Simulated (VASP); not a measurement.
# Fe2B: magnetic orders, part 2 of 3

Is Fe2B a ferromagnet or an antiferromagnet at this level? The start is a cell from a database of measured crystal structures.

VASP 6.6.1, plane waves and PAW; the level of theory is named at each step.

Still holding for the runs below: The magnetic state follows from one typed start and may not be the lowest. The k-mesh is coarse for a metal. A U on the itinerant d states of such a compound is hard to justify; it moves the bands at the Fermi level and favours large moments.

So far: Starting point; Magnetic order, start order fm, signs ++++.

The database entry behind the starting cell is an old determination (1930), so it need not match the best structure at ambient conditions.

## 2. Magnetic order, start order fm, signs ++++ (continued)

Level of this step: PBE, DFT+U (Fe d 4 eV), spin-polarised, from parallel moments; plane waves and PAW (Fe, B) (VASP).

Valence density in the ac plane of the conventional cell at fractional y = 0.000, with atoms of B within 0.2 Å of it. It is the smooth field of the valence electrons, not physical close to the nuclei.

Values in e/Å³, 11 rows by 14 columns, each cell a mean:
```
1.0 1.1 0.8 0.5 0.3 0.1 0.1 0.1 0.1 0.2 0.4 0.6 1.0 1.1
1.0 0.9 0.7 0.5 0.3 0.2 0.1 0.1 0.1 0.2 0.4 0.6 0.8 1.0
0.8 0.7 0.5 0.4 0.3 0.1 0.1 0.1 0.1 0.2 0.3 0.5 0.6 0.7
0.9 0.7 0.5 0.3 0.2 0.1 0.1 0.1 0.1 0.2 0.3 0.4 0.6 0.8
0.8 0.8 0.5 0.3 0.2 0.1 0.1 0.1 0.1 0.1 0.2 0.4 0.7 0.8
0.5 0.8 0.5 0.3 0.2 0.1 0.1 0.1 0.1 0.1 0.2 0.4 0.7 0.7
0.9 0.8 0.5 0.3 0.2 0.1 0.1 0.1 0.1 0.1 0.2 0.4 0.7 0.9
0.8 0.7 0.5 0.4 0.2 0.1 0.1 0.1 0.1 0.2 0.3 0.4 0.6 0.8
0.8 0.7 0.6 0.5 0.3 0.2 0.1 0.1 0.1 0.2 0.4 0.5 0.7 0.8
1.1 1.1 0.8 0.5 0.3 0.1 0.1 0.1 0.1 0.2 0.4 0.6 0.9 1.1
0.8 1.1 0.8 0.5 0.3 0.1 0.1 0.1 0.1 0.2 0.3 0.6 1.0 1.0
```
Columns run along a (5.1 Å), rows up along c (4.2 Å), edges of the conventional cell, whose origin can differ from the input's. Atoms in or near the plane, at fractional coordinates: B at (0.00, 0.50), B at (0.00, 0.00).

The largest moment at the end is 2.12 μB, and the moments of the cell sum to 8.12 μB.

## 3. Magnetic order, start order AFM 1, signs ++--

This step: PBE, DFT+U (Fe d 4 eV), spin-polarised, from moments of both signs; plane waves and PAW (Fe, B) (VASP 6.6.1).

File INCAR:

```
SYSTEM = Fe2B
PREC = Accurate
ENCUT = 390
EDIFF = 1E-06
NELM = 150
ISMEAR = 0
SIGMA = 0.05
LREAL = .FALSE.
ALGO = Normal
GGA = PE
NBANDS = 33
ISPIN = 2
MAGMOM = 3 3 -3 -3 0 0
LDAU = .TRUE.
LDAUTYPE = 2
LDAUL = 2 -1
LDAUU = 4 0
LDAUJ = 0 0
LDAUPRINT = 1
LASPH = .TRUE.
LMAXMIX = 4
LORBIT = 11
LWAVE = .FALSE.
LCHARG = .TRUE.
KPAR = 2
AMIX = 0.2
BMIX = 1E-04
AMIX_MAG = 0.8
BMIX_MAG = 1E-04
```

File POSCAR:

```
Fe2B
1.0
   -2.5490000000      2.5490000000      2.1200000000
    2.5490000000     -2.5490000000      2.1200000000
    2.5490000000      2.5490000000     -2.1200000000
Fe B
4 2
Direct
    0.9667000000      0.6333000000      0.0000000000
    0.0333000000      0.0333000000      0.6666000000
    0.6333000000      0.9667000000      0.0000000000
    0.3667000000      0.3667000000      0.3334000000
    0.5000000000      0.5000000000      0.0000000000
    0.0000000000      0.0000000000      0.0000000000
```

File KPOINTS:

```
Automatic mesh
0
Gamma
5 5 5
0 0 0
```

Potentials, in the order of the species: Fe and B (PBE family, release 64).

On the command line:

```
$ mpirun -np 2 vasp_std
```

What it wrote:

```text
[... set-up lines as in an earlier step ...]
 entering main loop
       N       E                     dE             d eps       ncg     rms          rms(c)
DAV:   1     0.301599042090E+03    0.30160E+03   -0.13426E+04  3564   0.119E+03
DAV:   2     0.303305868499E+01   -0.29857E+03   -0.27813E+03  3565   0.296E+02
DAV:   3    -0.271213530952E+02   -0.30154E+02   -0.28919E+02  4133   0.119E+02
DAV:   4    -0.279708146653E+02   -0.84946E+00   -0.84493E+00  4051   0.209E+01
DAV:   5    -0.279848098093E+02   -0.13995E-01   -0.13986E-01  4224   0.267E+00    0.608E+01
DAV:   6    -0.174457270745E+02    0.10539E+02   -0.15402E+01  5313   0.596E+01    0.274E+01
DAV:   7    -0.168568242856E+02    0.58890E+00   -0.90836E+00  5434   0.230E+01    0.120E+01
DAV:   8    -0.171864698491E+02   -0.32965E+00   -0.17896E+00  4827   0.130E+01    0.854E+00
DAV:   9    -0.175761358376E+02   -0.38967E+00   -0.11123E+00  5731   0.776E+00    0.360E+00
DAV:  10    -0.177255854583E+02   -0.14945E+00   -0.33540E-01  4994   0.528E+00    0.208E+00
DAV:  11    -0.177975293128E+02   -0.71944E-01   -0.11085E-01  4581   0.276E+00    0.124E+00
DAV:  12    -0.178119591991E+02   -0.14430E-01   -0.37709E-02  4456   0.237E+00    0.829E-01
DAV:  13    -0.178294016216E+02   -0.17442E-01   -0.29372E-02  5223   0.140E+00    0.442E-01
DAV:  14    -0.178331027682E+02   -0.37011E-02   -0.85343E-03  4892   0.882E-01    0.260E-01
DAV:  15    -0.178350646694E+02   -0.19619E-02   -0.41836E-03  5111   0.424E-01    0.172E-01
DAV:  16    -0.178356135651E+02   -0.54890E-03   -0.92757E-04  4850   0.261E-01    0.130E-01
DAV:  17    -0.178364996627E+02   -0.88610E-03   -0.30087E-03  5672   0.344E-01    0.959E-02
DAV:  18    -0.178366914420E+02   -0.19178E-03   -0.44891E-04  5267   0.159E-01    0.486E-02
DAV:  19    -0.178368458346E+02   -0.15439E-03   -0.41782E-04  5921   0.124E-01    0.341E-02
DAV:  20    -0.178369566172E+02   -0.11078E-03   -0.73939E-04  6063   0.159E-01    0.273E-02
DAV:  21    -0.178369954087E+02   -0.38792E-04   -0.17495E-04  5838   0.824E-02    0.160E-02
DAV:  22    -0.178370080887E+02   -0.12680E-04   -0.25965E-05  5121   0.371E-02    0.968E-03
DAV:  23    -0.178370157962E+02   -0.77075E-05   -0.30974E-05  3554   0.349E-02    0.692E-03
DAV:  24    -0.178370183174E+02   -0.25213E-05   -0.74482E-06  3523   0.193E-02    0.560E-03
DAV:  25    -0.178370206542E+02   -0.23368E-05   -0.59805E-06  2074   0.148E-02    0.443E-03
DAV:  26    -0.178370228797E+02   -0.22255E-05   -0.11618E-05  3520   0.199E-02    0.362E-03
DAV:  27    -0.178370245948E+02   -0.17151E-05   -0.11501E-05  3434   0.179E-02    0.271E-03
DAV:  28    -0.178370252638E+02   -0.66894E-06   -0.34763E-06  2425   0.115E-02
   1 F= -.17837025E+02 E0= -.17835072E+02  d E =-.390596E-02  mag=     0.0000
```

The job ended after 68 s (2 MPI ranks of AMD EPYC 7R13 (Zen 3), shared host; peak memory 0.34 GiB).

OUTCAR, selected parts (step 3):

```text
The static configuration has the point symmetry D_2d.

 Found     27 irreducible k-points:

   k-points           NKPTS =     27   k-points in BZ     NKDIM =     27   number of bands    NBANDS=     33

   NELECT =      38.0000    total number of electrons

atom =   1  type =  1  l = 2

 onsite density matrix

spin component  1

  0.8942  0.0271 -0.0021 -0.0229 -0.0052
  0.0271  0.9119 -0.0008 -0.0110  0.0013
 -0.0021 -0.0008  0.9127  0.0060 -0.0068
 -0.0229 -0.0110  0.0060  0.8759 -0.0267
 -0.0052  0.0013 -0.0068 -0.0267  0.9230

spin component  2

  0.7936 -0.0008 -0.1475 -0.1313  0.0061
 -0.0008  0.5325  0.0705 -0.2916  0.0417
 -0.1475  0.0705  0.4505 -0.0828 -0.0706
 -0.1313 -0.2916 -0.0828  0.5502  0.1042
  0.0061  0.0417 -0.0706  0.1042  0.2191

 occupancies and eigenvectors

  o =  0.1193  v =  0.0000  0.0000  0.0000  0.0000  0.0000 -0.0794 -0.4311  0.0972 -0.4795  0.7540      0.0000  0.0000  0.0000  0.0000  0.0000  0.0000  0.0000  0.0000  0.0000  0.0000
  o =  0.2819  v =  0.0000  0.0000  0.0000  0.0000  0.0000 -0.2835 -0.3547 -0.5509 -0.5063 -0.4837      0.0000  0.0000  0.0000  0.0000  0.0000  0.0000  0.0000  0.0000  0.0000  0.0000
  o =  0.4069  v =  0.0000  0.0000  0.0000  0.0000  0.0000  0.2320 -0.5127  0.6955 -0.1151 -0.4316      0.0000  0.0000  0.0000  0.0000  0.0000  0.0000  0.0000  0.0000  0.0000  0.0000
  o =  0.8210  v =  0.0000  0.0000  0.0000  0.0000  0.0000  0.6440 -0.4809 -0.4499  0.3784  0.0915      0.0000  0.0000  0.0000  0.0000  0.0000  0.0000  0.0000  0.0000  0.0000  0.0000
  o =  0.8510  v = -0.5129  0.0926  0.0246 -0.7873 -0.3285  0.0000  0.0000  0.0000  0.0000  0.0000      0.0000  0.0000  0.0000  0.0000  0.0000  0.0000  0.0000  0.0000  0.0000  0.0000
  o =  0.8809  v =  0.6047 -0.6645  0.0668 -0.4062 -0.1530  0.0000  0.0000  0.0000  0.0000  0.0000      0.0000  0.0000  0.0000  0.0000  0.0000  0.0000  0.0000  0.0000  0.0000  0.0000
  o =  0.9099  v = -0.0230  0.0510  0.9448 -0.0800  0.3127  0.0000  0.0000  0.0000  0.0000  0.0000      0.0000  0.0000  0.0000  0.0000  0.0000  0.0000  0.0000  0.0000  0.0000  0.0000
  o =  0.9170  v =  0.0000  0.0000  0.0000  0.0000  0.0000 -0.6669 -0.4407  0.0301  0.5977  0.0541      0.0000  0.0000  0.0000  0.0000  0.0000  0.0000  0.0000  0.0000  0.0000  0.0000
  o =  0.9304  v =  0.4294  0.5247  0.2196  0.0796 -0.6970  0.0000  0.0000  0.0000  0.0000  0.0000      0.0000  0.0000  0.0000  0.0000  0.0000  0.0000  0.0000  0.0000  0.0000  0.0000
  o =  0.9455  v =  0.4317  0.5216 -0.2324 -0.4499  0.5340  0.0000  0.0000  0.0000  0.0000  0.0000      0.0000  0.0000  0.0000  0.0000  0.0000  0.0000  0.0000  0.0000  0.0000  0.0000

atom =   2  type =  1  l = 2

 onsite density matrix

spin component  1

  0.8942 -0.0271  0.0021 -0.0229  0.0052
 -0.0271  0.9119 -0.0008  0.0110  0.0013
  0.0021 -0.0008  0.9127 -0.0060 -0.0068
 -0.0229  0.0110 -0.0060  0.8759  0.0267
  0.0052  0.0013 -0.0068  0.0267  0.9230

spin component  2

  0.7936  0.0008  0.1475 -0.1313 -0.0061
  0.0008  0.5325  0.0705  0.2916  0.0417
  0.1475  0.0705  0.4505  0.0828 -0.0706
 -0.1313  0.2916  0.0828  0.5502 -0.1042
 -0.0061  0.0417 -0.0706 -0.1042  0.2191

 occupancies and eigenvectors

  o =  0.1193  v =  0.0000  0.0000  0.0000  0.0000  0.0000  0.0794 -0.4311  0.0972  0.4795  0.7540      0.0000  0.0000  0.0000  0.0000  0.0000  0.0000  0.0000  0.0000  0.0000  0.0000
  o =  0.2819  v =  0.0000  0.0000  0.0000  0.0000  0.0000 -0.2835  0.3547  0.5509 -0.5063  0.4837      0.0000  0.0000  0.0000  0.0000  0.0000  0.0000  0.0000  0.0000  0.0000  0.0000
  o =  0.4069  v =  0.0000  0.0000  0.0000  0.0000  0.0000  0.2320  0.5127 -0.6955 -0.1151  0.4316      0.0000  0.0000  0.0000  0.0000  0.0000  0.0000  0.0000  0.0000  0.0000  0.0000
  o =  0.8210  v =  0.0000  0.0000  0.0000  0.0000  0.0000  0.6440  0.4809  0.4499  0.3784 -0.0915      0.0000  0.0000  0.0000  0.0000  0.0000  0.0000  0.0000  0.0000  0.0000  0.0000
  o =  0.8510  v = -0.5129 -0.0926 -0.0246 -0.7873  0.3285  0.0000  0.0000  0.0000  0.0000  0.0000      0.0000  0.0000  0.0000  0.0000  0.0000  0.0000  0.0000  0.0000  0.0000  0.0000
  o =  0.8809  v =  0.6047  0.6645 -0.0668 -0.4062  0.1530  0.0000  0.0000  0.0000  0.0000  0.0000      0.0000  0.0000  0.0000  0.0000  0.0000  0.0000  0.0000  0.0000  0.0000  0.0000
  o =  0.9099  v =  0.0230  0.0510  0.9448  0.0800  0.3127  0.0000  0.0000  0.0000  0.0000  0.0000      0.0000  0.0000  0.0000  0.0000  0.0000  0.0000  0.0000  0.0000  0.0000  0.0000
  o =  0.9170  v =  0.0000  0.0000  0.0000  0.0000  0.0000 -0.6669  0.4407 -0.0301  0.5977 -0.0541      0.0000  0.0000  0.0000  0.0000  0.0000  0.0000  0.0000  0.0000  0.0000  0.0000
  o =  0.9304  v = -0.4294  0.5247  0.2196 -0.0796 -0.6970  0.0000  0.0000  0.0000  0.0000  0.0000      0.0000  0.0000  0.0000  0.0000  0.0000  0.0000  0.0000  0.0000  0.0000  0.0000
  o =  0.9455  v = -0.4317  0.5216 -0.2324  0.4499  0.5340  0.0000  0.0000  0.0000  0.0000  0.0000      0.0000  0.0000  0.0000  0.0000  0.0000  0.0000  0.0000  0.0000  0.0000  0.0000

atom =   3  type =  1  l = 2

 onsite density matrix

spin component  1

  0.7936  0.0008 -0.1475  0.1313  0.0061
  0.0008  0.5325 -0.0705 -0.2916 -0.0417
 -0.1475 -0.0705  0.4505  0.0828 -0.0706
  0.1313 -0.2916  0.0828  0.5502 -0.1042
  0.0061 -0.0417 -0.0706 -0.1042  0.2191

spin component  2

  0.8942 -0.0271 -0.0021  0.0229 -0.0052
[...]
atom =   4  type =  1  l = 2

 onsite density matrix

spin component  1

  0.7936 -0.0008  0.1475  0.1313 -0.0061
 -0.0008  0.5325 -0.0705  0.2916 -0.0417
  0.1475 -0.0705  0.4505 -0.0828 -0.0706
  0.1313  0.2916 -0.0828  0.5502  0.1042
 -0.0061 -0.0417 -0.0706  0.1042  0.2191

spin component  2

  0.8942  0.0271  0.0021  0.0229  0.0052
  0.0271  0.9119  0.0008  0.0110 -0.0013
  0.0021  0.0008  0.9127  0.0060 -0.0068
  0.0229  0.0110  0.0060  0.8759 -0.0267
  0.0052 -0.0013 -0.0068 -0.0267  0.9230

 occupancies and eigenvectors

  o =  0.1193  v =  0.0794  0.4311  0.0972 -0.4795  0.7540  0.0000  0.0000  0.0000  0.0000  0.0000      0.0000  0.0000  0.0000  0.0000  0.0000  0.0000  0.0000  0.0000  0.0000  0.0000
  o =  0.2819  v = -0.2835 -0.3547  0.5509  0.5063  0.4837  0.0000  0.0000  0.0000  0.0000  0.0000      0.0000  0.0000  0.0000  0.0000  0.0000  0.0000  0.0000  0.0000  0.0000  0.0000
  o =  0.4069  v =  0.2320 -0.5127 -0.6955  0.1151  0.4316  0.0000  0.0000  0.0000  0.0000  0.0000      0.0000  0.0000  0.0000  0.0000  0.0000  0.0000  0.0000  0.0000  0.0000  0.0000
  o =  0.8210  v =  0.6440 -0.4809  0.4499 -0.3784 -0.0915  0.0000  0.0000  0.0000  0.0000  0.0000      0.0000  0.0000  0.0000  0.0000  0.0000  0.0000  0.0000  0.0000  0.0000  0.0000
  o =  0.8510  v =  0.0000  0.0000  0.0000  0.0000  0.0000  0.5129 -0.0926  0.0246 -0.7873 -0.3285      0.0000  0.0000  0.0000  0.0000  0.0000  0.0000  0.0000  0.0000  0.0000  0.0000
  o =  0.8809  v =  0.0000  0.0000  0.0000  0.0000  0.0000 -0.6047  0.6645  0.0668 -0.4062 -0.1530      0.0000  0.0000  0.0000  0.0000  0.0000  0.0000  0.0000  0.0000  0.0000  0.0000
  o =  0.9099  v =  0.0000  0.0000  0.0000  0.0000  0.0000  0.0230 -0.0510  0.9448 -0.0800  0.3127      0.0000  0.0000  0.0000  0.0000  0.0000  0.0000  0.0000  0.0000  0.0000  0.0000
  o =  0.9170  v = -0.6669 -0.4407 -0.0301 -0.5977 -0.0541  0.0000  0.0000  0.0000  0.0000  0.0000      0.0000  0.0000  0.0000  0.0000  0.0000  0.0000  0.0000  0.0000  0.0000  0.0000
  o =  0.9304  v =  0.0000  0.0000  0.0000  0.0000  0.0000 -0.4294 -0.5247  0.2196  0.0796 -0.6970      0.0000  0.0000  0.0000  0.0000  0.0000  0.0000  0.0000  0.0000  0.0000  0.0000
  o =  0.9455  v =  0.0000  0.0000  0.0000  0.0000  0.0000 -0.4317 -0.5216 -0.2324 -0.4499  0.5340      0.0000  0.0000  0.0000  0.0000  0.0000  0.0000  0.0000  0.0000  0.0000  0.0000

 E-fermi :   6.5460

 spin component 1
 k-point     1 :       0.0000    0.0000    0.0000
  band No.  band energies     occupation
    ...
     14       3.8365      1.00000
     15       4.4370      1.00000
     16       4.8584      1.00000
     17       5.1693      1.00000
     18       5.2329      1.00000
     19       6.6326      0.00718
     20       7.7383      0.00000
     21       8.2420      0.00000
     22       9.1131      0.00000
     23       9.1231      0.00000
    ...

 k-point     2 :       0.2000    0.0000   -0.0000
  band No.  band energies     occupation
    ...
     15       4.4129      1.00000
     16       4.8295      1.00000
     17       5.0440      1.00000
     18       5.7104      1.00000
     19       6.1786      1.00000
     20       7.2476      0.00000
     21       8.1322      0.00000
     22       8.7151      0.00000
     23       8.9080      0.00000
     24       9.3649      0.00000
    ...

 k-point     3 :       0.2000    0.0000   -0.2000
  band No.  band energies     occupation
    ...
     14       3.6739      1.00000
     15       4.3557      1.00000
     16       4.6393      1.00000
     17       4.9749      1.00000
     18       5.6126      1.00000
     19       6.6067      0.04303
     20       7.0637      0.00000
     21       8.1121      0.00000
     22       8.7529      0.00000
     23       8.8874      0.00000
    ...

 k-point     4 :       0.4000    0.0000    0.0000
  band No.  band energies     occupation
    ...
     15       4.3727      1.00000
     16       4.5271      1.00000
     17       4.8097      1.00000
     18       5.0840      1.00000
     19       6.4079      0.99995
     20       6.5638      0.30729
     21       7.7939      0.00000
     22       8.3013      0.00000
     23       8.3402      0.00000
     24       9.0462      0.00000
    ...

  Total       36.8812153     36.5389804     57.3098878      0.0000000      0.0000000      0.0000000
  in kB     1072.4579732   1062.5062266   1666.4973118      0.0000000      0.0000000      0.0000000
  external PRESSURE =    1267.1538372 kB  Pullay stress =       0.0000000 kB

 POSITION                                       TOTAL-FORCE (eV/Angst)
 -----------------------------------------------------------------------------------
     -0.84984      0.84984      3.39200       -10.554796     10.416552     -6.892673
      1.69916      1.69916     -1.27200       -10.554796    -10.416552      6.892673
      0.84984     -0.84984      3.39200        10.554796    -10.416552     -6.892673
      0.84984      0.84984      0.84800        10.554796     10.416552      6.892673
      0.00000      0.00000      2.12000         0.000000      0.000000      0.000000
      0.00000      0.00000      0.00000         0.000000      0.000000      0.000000
 -----------------------------------------------------------------------------------
    total drift:                                0.000007      0.000007      0.000007

  FREE ENERGIE OF THE ION-ELECTRON SYSTEM (eV)
  ---------------------------------------------------
  free  energy   TOTEN  =       -17.8370252638 eV

  energy  without entropy=      -17.8331193048  energy(sigma->0) =      -17.83507228

 total charge
# of ion       s       p       d       tot
------------------------------------------
    1        0.601   0.764   7.009   8.374
    2        0.601   0.764   7.009   8.374
    3        0.601   0.764   7.009   8.374
    4        0.601   0.764   7.009   8.374
    5        0.836   1.428   0.000   2.265
    6        1.055   1.996   0.000   3.050
--------------------------------------------------
tot          4.296   6.480  28.037  38.813

 magnetization (x)
# of ion       s       p       d       tot
------------------------------------------
    1        0.019   0.034   1.969   2.022
    2        0.019   0.034   1.969   2.022
    3       -0.019  -0.034  -1.969  -2.022
    4       -0.019  -0.034  -1.969  -2.022
    5        0.000   0.000   0.000   0.000
    6        0.000   0.000   0.000   0.000
--------------------------------------------------
tot          0.000   0.000   0.000   0.000

[... 6 parts as in an earlier step ...]

[... 9 further parts left out ...]
```

This step gave:

```yaml
electronic_cycles: 28
free_energy_toten: -17.84 eV
energy_at_zero_smearing: -17.84 eV
fermi_energy: 6.546 eV
```

Spin moment in the PAW sphere by atom:

```csv
atom,spin moment in the PAW sphere (μB)
Fe1,2.02
Fe2,2.02
Fe3,-2.02
Fe4,-2.02
B5,0.00
B6,0.00
```

Force by atom:

```csv
atom,x (eV/Å),y (eV/Å),z (eV/Å),size
Fe1,-10.6,10.4,-6.9,16.4
Fe2,-10.6,-10.4,6.9,16.4
Fe3,10.6,-10.4,-6.9,16.4
Fe4,10.6,10.4,6.9,16.4
B5,0.0,0.0,0.0,0.0
B6,0.0,0.0,0.0,0.0
```

Spin density in the ac plane of the conventional cell at fractional y = 0.000, with atoms of B within 0.2 Å of it.

Values in e/Å³, 11 rows by 14 columns, each cell a mean:
```
 0.01  0.03  0.01  0.00  0.00  0.00  0.00  0.00  0.00  0.00  0.00  0.00 -0.03 -0.02
-0.01 -0.08 -0.16 -0.06  0.00  0.00  0.00  0.00  0.00  0.00  0.02  0.12  0.13  0.03
-0.02 -0.10 -0.20 -0.11 -0.02  0.00  0.00  0.00  0.00  0.00  0.05  0.18  0.16  0.05
 0.00 -0.03 -0.07 -0.06 -0.02  0.00  0.00  0.00  0.00  0.00  0.04  0.08  0.05  0.01
 0.00  0.01  0.00  0.00  0.00  0.01  0.00  0.00 -0.01 -0.01  0.00  0.00 -0.01 -0.01
 0.00  0.02  0.02  0.01  0.01  0.01  0.01  0.00 -0.01 -0.01 -0.01 -0.01 -0.02 -0.01
 0.00  0.00 -0.02 -0.02  0.00  0.01  0.00  0.00 -0.01  0.00  0.02  0.03  0.01  0.00
-0.01 -0.06 -0.12 -0.09 -0.02  0.00  0.00  0.00  0.00  0.01  0.05  0.12  0.09  0.03
-0.02 -0.11 -0.22 -0.10 -0.01  0.00  0.00  0.00  0.00  0.00  0.04  0.18  0.18  0.05
 0.00 -0.03 -0.08 -0.03  0.00  0.00  0.00  0.00  0.00  0.00  0.01  0.06  0.06  0.01
 0.01  0.06  0.05  0.02  0.00  0.00  0.00  0.00  0.00  0.00 -0.01 -0.03 -0.06 -0.03
```
Columns run along a (5.1 Å), rows up along c (4.2 Å), edges of the conventional cell, whose origin can differ from the input's. Atoms in or near the plane, at fractional coordinates: B at (0.00, 0.50), B at (0.00, 0.00).

Valence density in the ac plane of the conventional cell at fractional y = 0.000, with atoms of B within 0.2 Å of it. It is the smooth field of the valence electrons, not physical close to the nuclei.

Values in e/Å³, 11 rows by 14 columns, each cell a mean:
```
1.0 1.1 0.8 0.5 0.3 0.1 0.1 0.1 0.1 0.2 0.4 0.6 1.0 1.1
1.0 0.9 0.7 0.5 0.3 0.1 0.1 0.1 0.1 0.2 0.4 0.6 0.8 1.0
0.8 0.7 0.5 0.4 0.3 0.1 0.1 0.1 0.1 0.2 0.3 0.5 0.6 0.7
0.9 0.7 0.5 0.3 0.2 0.1 0.1 0.1 0.1 0.2 0.3 0.4 0.6 0.8
0.8 0.8 0.5 0.3 0.2 0.1 0.1 0.1 0.1 0.1 0.2 0.4 0.7 0.8
0.5 0.8 0.5 0.3 0.2 0.1 0.1 0.1 0.1 0.1 0.2 0.4 0.7 0.7
0.9 0.8 0.5 0.3 0.2 0.1 0.1 0.1 0.1 0.1 0.2 0.4 0.7 0.9
0.8 0.7 0.5 0.3 0.2 0.1 0.1 0.1 0.1 0.2 0.3 0.4 0.6 0.8
0.8 0.7 0.6 0.5 0.3 0.1 0.1 0.1 0.1 0.2 0.4 0.5 0.7 0.8
1.1 1.0 0.7 0.5 0.3 0.1 0.1 0.1 0.1 0.2 0.4 0.6 0.9 1.1
0.8 1.1 0.8 0.5 0.2 0.1 0.1 0.1 0.1 0.2 0.3 0.6 1.1 1.0
```
Columns run along a (5.1 Å), rows up along c (4.2 Å), edges of the conventional cell, whose origin can differ from the input's. Atoms in or near the plane, at fractional coordinates: B at (0.00, 0.50), B at (0.00, 0.00).

The largest moment at the end is 2.02 μB, and the moments of the cell sum to 0.00 μB.

(Continued in part 3 of 3.)

[Lines on the potential files, build, host, timing and source positions are cut from VASP's logs without a mark.]

[Logs are printed without paths, hosts, clocks, repeated set-up lines and the standing remarks that a program may print on its own settings, such as how far it seeks lower states.]

[Hosts, paths, dates, database ids (printed as entryN), source tags and the programs' standing remarks are cut or masked in the printed files.]

[In band tables of VASP the shares of atoms and orbitals are scaled to a sum of 1 inside the atoms' spheres.]

[Runs that stopped without an error message from VASP are left out.]
